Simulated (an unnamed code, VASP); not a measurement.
**Na2SO4 (Thenardite): VASP beside the unnamed code**

Wanted: the spread between two codes on one cell, functional and k mesh.

Method: plane waves, with VASP 6.6.1 beside it; single point at LDA, in the unnamed code.

### Step 1. Set-up

Symmetry: Fddd, No. 70, orthorhombic system. The conventional cell has a = 5.868 Å, b = 9.829 Å, c = 12.302 Å, α = 90.00°, β = 90.00°, γ = 90.00°. S has 4 O at 1.48 Å nearest. Nearest to Na lie 6 O at 2.33 to 2.54 Å. Nearest to O lie 1 S at 1.48 Å and 3 Na at 2.33 to 2.54 Å. Farther neighbours and most contacts between anions are not listed.

### Step 2. The unnamed code: single point, LDA

The unnamed code runs on its default PAW (the set named soft_2) files.

A single point gives forces, pressure and levels at one fixed geometry, so differences don't come from the geometry; what else differs is listed under the comparison.

input.yaml reads:

```yaml
crystal:
  lattice:
    - [0.0, 4.9145, 6.151]
    - [2.934, 0.0, 6.151]
    - [2.934, 4.9145, 0.0]
  atoms:
    - { symbol: S, position: [0.5, 0.5, 0.5] }
    - { symbol: S, position: [0.75, 0.75, 0.75] }
    - { symbol: Na, position: [0.1834, 0.8166, 0.1834] }
    - { symbol: Na, position: [0.8166, 0.1834, 0.8166] }
    - { symbol: Na, position: [0.0666, 0.4334, 0.0666] }
    - { symbol: Na, position: [0.4334, 0.0666, 0.4334] }
    - { symbol: O, position: [0.4891, 0.3753, 0.3333] }
    - { symbol: O, position: [0.8023, 0.3333, 0.3753] }
    - { symbol: O, position: [0.3333, 0.8023, 0.4891] }
    - { symbol: O, position: [0.3753, 0.4891, 0.8023] }
    - { symbol: O, position: [0.7609, 0.8747, 0.9167] }
    - { symbol: O, position: [0.4477, 0.9167, 0.8747] }
    - { symbol: O, position: [0.9167, 0.4477, 0.7609] }
    - { symbol: O, position: [0.8747, 0.7609, 0.4477] }
hamiltonian:
  xc: lda
  pseudopotentials: { kind: paw }
kpoints:
  mp_grid: { grid: [4, 4, 4] }
scf:
  occupations: { method: gaussian, width: 0.01 }
  n_extra_bands: 7
output:
  forces: true
  stress: true
  eigenvalues: true
  write_density: true
  write_potential: true
  elf: true
  volumetric_format: npy
```

Command:

```
dft run input.yaml --threads 4 --pin off --max-ram 9216MiB --backend cpu --events-out ev --progress --plain --runs-dir out
```

Numbers of over 12 decimals in the logs are rounded to 6 here.

The program printed:

```text
scf.n_extra_bands = 7 over 48 filled bands (N_el = 96.0): the run solves 55 bands
Engine: dft, x86_64-unknown-linux-gnu
Pseudopotentials: kind: paw
Pseudopotential: S, paw, valence charge 6, recommended cutoff 420 eV (normal), S.paw
Pseudopotential: Na, paw, valence charge 9, recommended cutoff 420 eV (normal), Na.paw
Pseudopotential: O, paw, valence charge 6, recommended cutoff 420 eV (normal), O.paw
Functional definition: SPW92
  exchange = slater_x
  correlation = pw_c
Crystal: 14 atoms, lattice volume = 177.384 Å³
Basis set: ecut = 420 eV, 3481 PW (Γ)
Bands: 55, of which v1, the nominal top of the filled ones, is band 48 counted from 1 (47 counted from 0)
Symmetry: 8 space group operations
Space group: Fddd (ITA 70), of the structure as read, at distance tolerance 5.6e-5 Å
k-points: 18 of 64
Non-local potential: S, projectors of the file, l = 0: 2, l = 1: 2, l = 2: 2
Non-local potential: Na, projectors of the file, l = 0: 3, l = 1: 2, l = 2: 1
Non-local potential: O, projectors of the file, l = 0: 2, l = 1: 2, l = 2: 1
PAW form: soft (Blöchl's): semilocal exchange-correlation on the pseudo side does not see the compensation charge
PAW frozen core: S, regenerated for the run's functional, and the local potential with it (the file was generated under x = pbe(κ = 0.804, μ = 0.219515), c = pbe(β = 0.066725))
PAW frozen core: Na, regenerated for the run's functional, and the local potential with it (the file was generated under x = pbe(κ = 0.804, μ = 0.219515), c = pbe(β = 0.066725))
PAW frozen core: O, regenerated for the run's functional, and the local potential with it (the file was generated under x = pbe(κ = 0.804, μ = 0.219515), c = pbe(β = 0.066725))
PAW one-centre angular grid: S, 110 points (default); XC on 64 Gauss nodes
PAW one-centre angular grid: Na, 110 points (default); XC on 64 Gauss nodes
PAW one-centre angular grid: O, 110 points (default); XC on 64 Gauss nodes
Initial density: superposition of atomic densities (neutral atoms: chi_scale 0, normalization atom), corrected by the library's trained network
Initial wavefunctions: pseudopotential atomic-orbital guess
Functional: x = slater, c = lda
SCF iter   1: F=—  HF=-12053.619956 eV  |F-HF|=—  |Δ(HF+E_count)|=         —  Δρ=1.30e-2  dr2=2.34e-1  ethr=1.77e-3  ⟨swp⟩=7.6  Hψ=4525  notcnv=0
preconditioner: auto → Resta (q_TF=auto, 2.463 Å⁻¹)  ε∞=2.9  [insulator: Δε(μ)=4.764 eV  Ē_g=19.047 eV  σ=0.010 eV  W_gap=1.00  n_scr=44 (ndim 8)  ℏωp=26.2 eV  f_vac=0.123  D(μ)=0.00/eV (n_scr^D=0)  ε∞_Penn≈2.9]
SCF iter   2: F=—  HF=-12053.533823 eV  |F-HF|=—  |Δ(HF+E_count)|=   8.61e-2  Δρ=3.37e-3  dr2=1.30e-2  ethr=2.44e-4  ⟨swp⟩=3.7  Hψ=2126  notcnv=0  defer=40
SCF iter   3: F=—  HF=-12053.529598 eV  |F-HF|=—  |Δ(HF+E_count)|=   4.22e-3  Δρ=1.44e-3  dr2=3.11e-3  ethr=1.36e-5  ⟨swp⟩=3.9  Hψ=1938  notcnv=0  defer=40
SCF iter   4: F=—  HF=-12053.528718 eV  |F-HF|=—  |Δ(HF+E_count)|=   8.80e-4  Δρ=3.67e-4  dr2=1.48e-4  ethr=3.24e-6  ⟨swp⟩=2.2  Hψ=1358  notcnv=0  defer=40
SCF iter   5: F=—  HF=-12053.528714 eV  |F-HF|=—  |Δ(HF+E_count)|=   3.80e-6  Δρ=7.88e-5  dr2=6.60e-6  ethr=1.54e-7  ⟨swp⟩=2.9  Hψ=1813  notcnv=0  defer=40
SCF iter   6: F=—  HF=-12053.528809 eV  |F-HF|=—  |Δ(HF+E_count)|=   9.49e-5  Δρ=8.89e-6  dr2=1.42e-7  ethr=6.87e-9  ⟨swp⟩=2.8  Hψ=1671  notcnv=0  defer=40
SCF iter   7: F=-12053.528809 eV  HF=-12053.528809 eV  |F-HF|=8.46e-9  |Δ(HF+E_count)|=   6.36e-8  Δρ=2.46e-6  dr2=1.46e-8  ethr=1.04e-10  ⟨swp⟩=15.4  Hψ=6960  notcnv=0
SCF 1 converged in 7 iterations: F = -12053.528809 eV  dr2 = 1.46e-8
  greatest PAW one-centre occupation: 0.999 electrons in one spin orbital (limit 2), on the Na atom at site 5 (counted from 0), in its partial waves of l = 0
SCF converged after 7 iterations
Free energy (F): -12053.528809 eV
Harris-Foulkes:  -12053.528809 eV  (|F-HF|=8.46e-9)
Internal energy: -12053.528809 eV  (E = F + TS)
E sigma→0 (E₀):  -12053.528809 eV
Fermi energy:    5.338120 eV
--- Per-component energies (eV) ---
  E_band       = -1075.972218
  E_kinetic    = 2132.622763
  E_local      = -8471.426654  (includes V_loc(G=0)·N_el)
  E_nonlocal   = 921.585059
  E_hartree    = 2971.304520
  E_xc         = -930.262365
  E_vxc        = -1127.374827  (∫ρ·V_xc dr)
  E_paw        = -3299.063231  (= ΣΔE_a)
  E_vpaw       = -474.004438  (= ΣTr[D̂ρ^β])
  E_aug_tail   = 0.020365  (compensation charges beyond the density's cutoff)
  E_ewald      = -5379.954593
  E_core_change = 1.645327  (= ΣΔE_core)
  E_smearing   = -0.000000  (= −TS)
  E_closure    = 0.000000  (closes the sum)
  Σ components = -12053.528809   (vs F -12053.528809, Δ=0.00e0)
--- Forces (eV/Å), atoms counted from 1 ---
  atom   1  S      0.00000000     0.00000000     0.00000000
  atom   2  S      0.00000000     0.00000000     0.00000000
  atom   3  Na     0.00000000     0.05952181     0.00000000
  atom   4  Na     0.00000000    -0.05952181     0.00000000
  atom   5  Na     0.00000000    -0.05952181     0.00000000
  atom   6  Na     0.00000000     0.05952181    -0.00000000
  atom   7  O     -0.19626965    -0.20504319    -0.21359102
  atom   8  O     -0.19626965     0.20504319     0.21359102
  atom   9  O      0.19626965    -0.20504319     0.21359102
  atom  10  O      0.19626965     0.20504319    -0.21359102
  atom  11  O      0.19626965     0.20504319     0.21359102
  atom  12  O      0.19626965    -0.20504319    -0.21359102
  atom  13  O     -0.19626965     0.20504319    -0.21359102
  atom  14  O     -0.19626965    -0.20504319     0.21359102
  max |Σ_I F_I| component: 1.11e-16 eV/Å
--- Stress (GPa, compression-positive) ---
       -1.971707       0.000000       0.000000
        0.000000      -1.892755       0.000000
        0.000000       0.000000      -2.265324
  P = ⅓ Tr σ = -2.0433 GPa (-20.433 kbar)
--- Band table (eV; the first three rows and the last of 18) ---
  k-point 0: bands = [... 44 lower, 2.4188, 2.6047, 2.6728, 2.8589, 7.8076, 10.7987, 11.1692, 11.2525, ... 3 higher]
  k-point 1: bands = [... 44 lower, 2.4302, 2.5432, 2.6215, 2.8530, 8.5226, 10.5538, 11.0927, 11.2526, ... 3 higher]
  k-point 2: bands = [... 44 lower, 2.4122, 2.5137, 2.5888, 2.8061, 9.7140, 10.2159, 10.6721, 11.1323, ... 3 higher]
  k-point 17: bands = [... 44 lower, 2.5602, 2.5602, 2.6583, 2.6583, 9.3104, 9.3104, 11.4517, 11.4517, ... 3 higher]
```

Run time: 2.9 s. Hardware: 4 threads of AMD EPYC 7B13 (Zen 3), shared host; peak memory 0.65 GiB.

The column dr2 measures how far the density is from self-consistency, as an energy; F and HF (Harris–Foulkes) agree once it is small.

The run ends at a pressure of -2.04 GPa, with forces up to 0.36 eV/Å.

### Step 3. VASP: single point, LDA

The same cell, functional (in two slightly different forms), mesh and smearing now go to VASP, with its own data sets and cutoff.

Lines of VASP's logs that name or quote its potential files are left out.

INCAR reads:

```
SYSTEM = Na2SO4
PREC = Accurate
ENCUT = 520
EDIFF = 1E-07
NELM = 100
ISMEAR = 0
SIGMA = 0.01
LREAL = .FALSE.
ALGO = Normal
GGA = CA
NBANDS = 58
LORBIT = 11
LWAVE = .FALSE.
LCHARG = .FALSE.
KPAR = 8
```

POSCAR reads:

```
Na2SO4
1.0
    0.0000000000      4.9145000000      6.1510000000
    2.9340000000      0.0000000000      6.1510000000
    2.9340000000      4.9145000000      0.0000000000
S Na O
2 4 8
Direct
    0.5000000000      0.5000000000      0.5000000000
    0.7500000000      0.7500000000      0.7500000000
    0.1834000000      0.8166000000      0.1834000000
    0.8166000000      0.1834000000      0.8166000000
    0.0666000000      0.4334000000      0.0666000000
    0.4334000000      0.0666000000      0.4334000000
    0.4891000000      0.3753000000      0.3333000000
    0.8023000000      0.3333000000      0.3753000000
    0.3333000000      0.8023000000      0.4891000000
    0.3753000000      0.4891000000      0.8023000000
    0.7609000000      0.8747000000      0.9167000000
    0.4477000000      0.9167000000      0.8747000000
    0.9167000000      0.4477000000      0.7609000000
    0.8747000000      0.7609000000      0.4477000000
```

KPOINTS reads:

```
Automatic mesh
0
Gamma
4 4 4
0 0 0
```

The projector-augmented-wave data sets are S, Na_pv and O (PBE family, release 64).

Command:

```
mpirun -np 8 vasp_std
```

The program printed:

```text
[banner, memory and clock lines left out]
running    8 mpi-ranks, on    1 nodes
 distrk:  each k-point on    1 cores,    8 groups
 distr:  one band on    1 cores,    1 groups

 POSCAR found type information on POSCAR S NaO
 POSCAR found :  3 types and      14 ions
|                                                                             |
|           W    W    AA    RRRRR   N    N  II  N    N   GGGG   !!!           |
|           W    W   A  A   R    R  NN   N  II  NN   N  G    G  !!!           |
|           W    W  A    A  R    R  N N  N  II  N N  N  G       !!!           |
|           W WW W  AAAAAA  RRRRR   N  N N  II  N  N N  G  GGG   !            |
|           WW  WW  A    A  R   R   N   NN  II  N   NN  G    G                |
|           W    W  A    A  R    R  N    N  II  N    N   GGGG   !!!           |
|                                                                             |
|     For optimal performance we recommend to set                             |
|       NCORE = 2 up to number-of-cores-per-socket                            |
|     NCORE specifies how many cores store one orbital (NPAR=cpu/NCORE).      |
|     This setting can greatly improve the performance of VASP for DFT.       |
|     The default, NCORE=1 might be grossly inefficient on modern             |
|     multi-core architectures or massively parallel machines. Do your        |
|     Unfortunately you need to use the default for GW and RPA                |
|     calculations (for HF NCORE is supported but not extensively tested      |
|     yet).                                                                   |
|                                                                             |

|                                                                             |
|               ----> ADVICE to this user running VASP <----                  |
|                                                                             |
|     You enforced a specific xc type in the INCAR file but a different       |
|     [... a line on the potential file left out ...]
|     I HOPE YOU KNOW WHAT YOU ARE DOING!                                     |
|                                                                             |

 LDA part: xc-table for (Slater(with rela. corr.)+CA(PZ))
 , standard interpolation
 POSCAR, INCAR and KPOINTS ok, starting setup
 FFT: planning ... GRIDC
 FFT: planning ... GRID_SOFT
 FFT: planning ... GRID
 WAVECAR not read
 entering main loop
       N       E                     dE             d eps       ncg     rms          rms(c)
DAV:   1     0.112413600139E+04    0.11241E+04   -0.43523E+04  2088   0.173E+03
DAV:   2     0.698032514956E+02   -0.10543E+04   -0.99881E+03  2336   0.480E+02
DAV:   3    -0.896457320194E+02   -0.15945E+03   -0.15685E+03  2258   0.198E+02
DAV:   4    -0.978450539673E+02   -0.81993E+01   -0.81006E+01  2608   0.480E+01
DAV:   5    -0.981244686382E+02   -0.27941E+00   -0.27774E+00  2792   0.865E+00    0.601E+01
DAV:   6    -0.869157298911E+02    0.11209E+02   -0.36878E+01  2926   0.351E+01    0.278E+01
DAV:   7    -0.871595912137E+02   -0.24386E+00   -0.53041E+00  2686   0.987E+00    0.110E+01
DAV:   8    -0.870834165856E+02    0.76175E-01   -0.35655E-01  2856   0.315E+00    0.116E+00
DAV:   9    -0.870757609760E+02    0.76556E-02   -0.51874E-02  2584   0.115E+00    0.468E-01
DAV:  10    -0.870763567031E+02   -0.59573E-03   -0.30423E-03  2468   0.315E-01    0.249E-01
DAV:  11    -0.870764537120E+02   -0.97009E-04   -0.30976E-04  2694   0.857E-02    0.517E-02
DAV:  12    -0.870764571657E+02   -0.34537E-05   -0.44695E-05  3046   0.482E-02    0.193E-02
DAV:  13    -0.870764585698E+02   -0.14040E-05   -0.31367E-06  2582   0.880E-03    0.315E-03
DAV:  14    -0.870764586720E+02   -0.10220E-06   -0.29511E-07  2176   0.464E-03    0.358E-03
DAV:  15    -0.870764586750E+02   -0.30741E-08   -0.37851E-08  1710   0.120E-03
   1 F= -.87076459E+02 E0= -.87076459E+02  d E =-.327570E-81
```

Hardware: 8 MPI ranks of Intel Xeon 6975P-C (Granite Rapids), shared host.

(Part 1 of 2 ends here.)

[Lines on the potential files, build, host, timing and source positions are cut from VASP's logs without a mark.]

[Logs are printed without paths, hosts, clocks, repeated set-up lines and the standing remarks that a program may print on its own settings, such as how far it seeks lower states.]

[Hosts, paths, dates, database ids (printed as entryN), source tags and the programs' standing remarks are cut or masked in the printed files.]
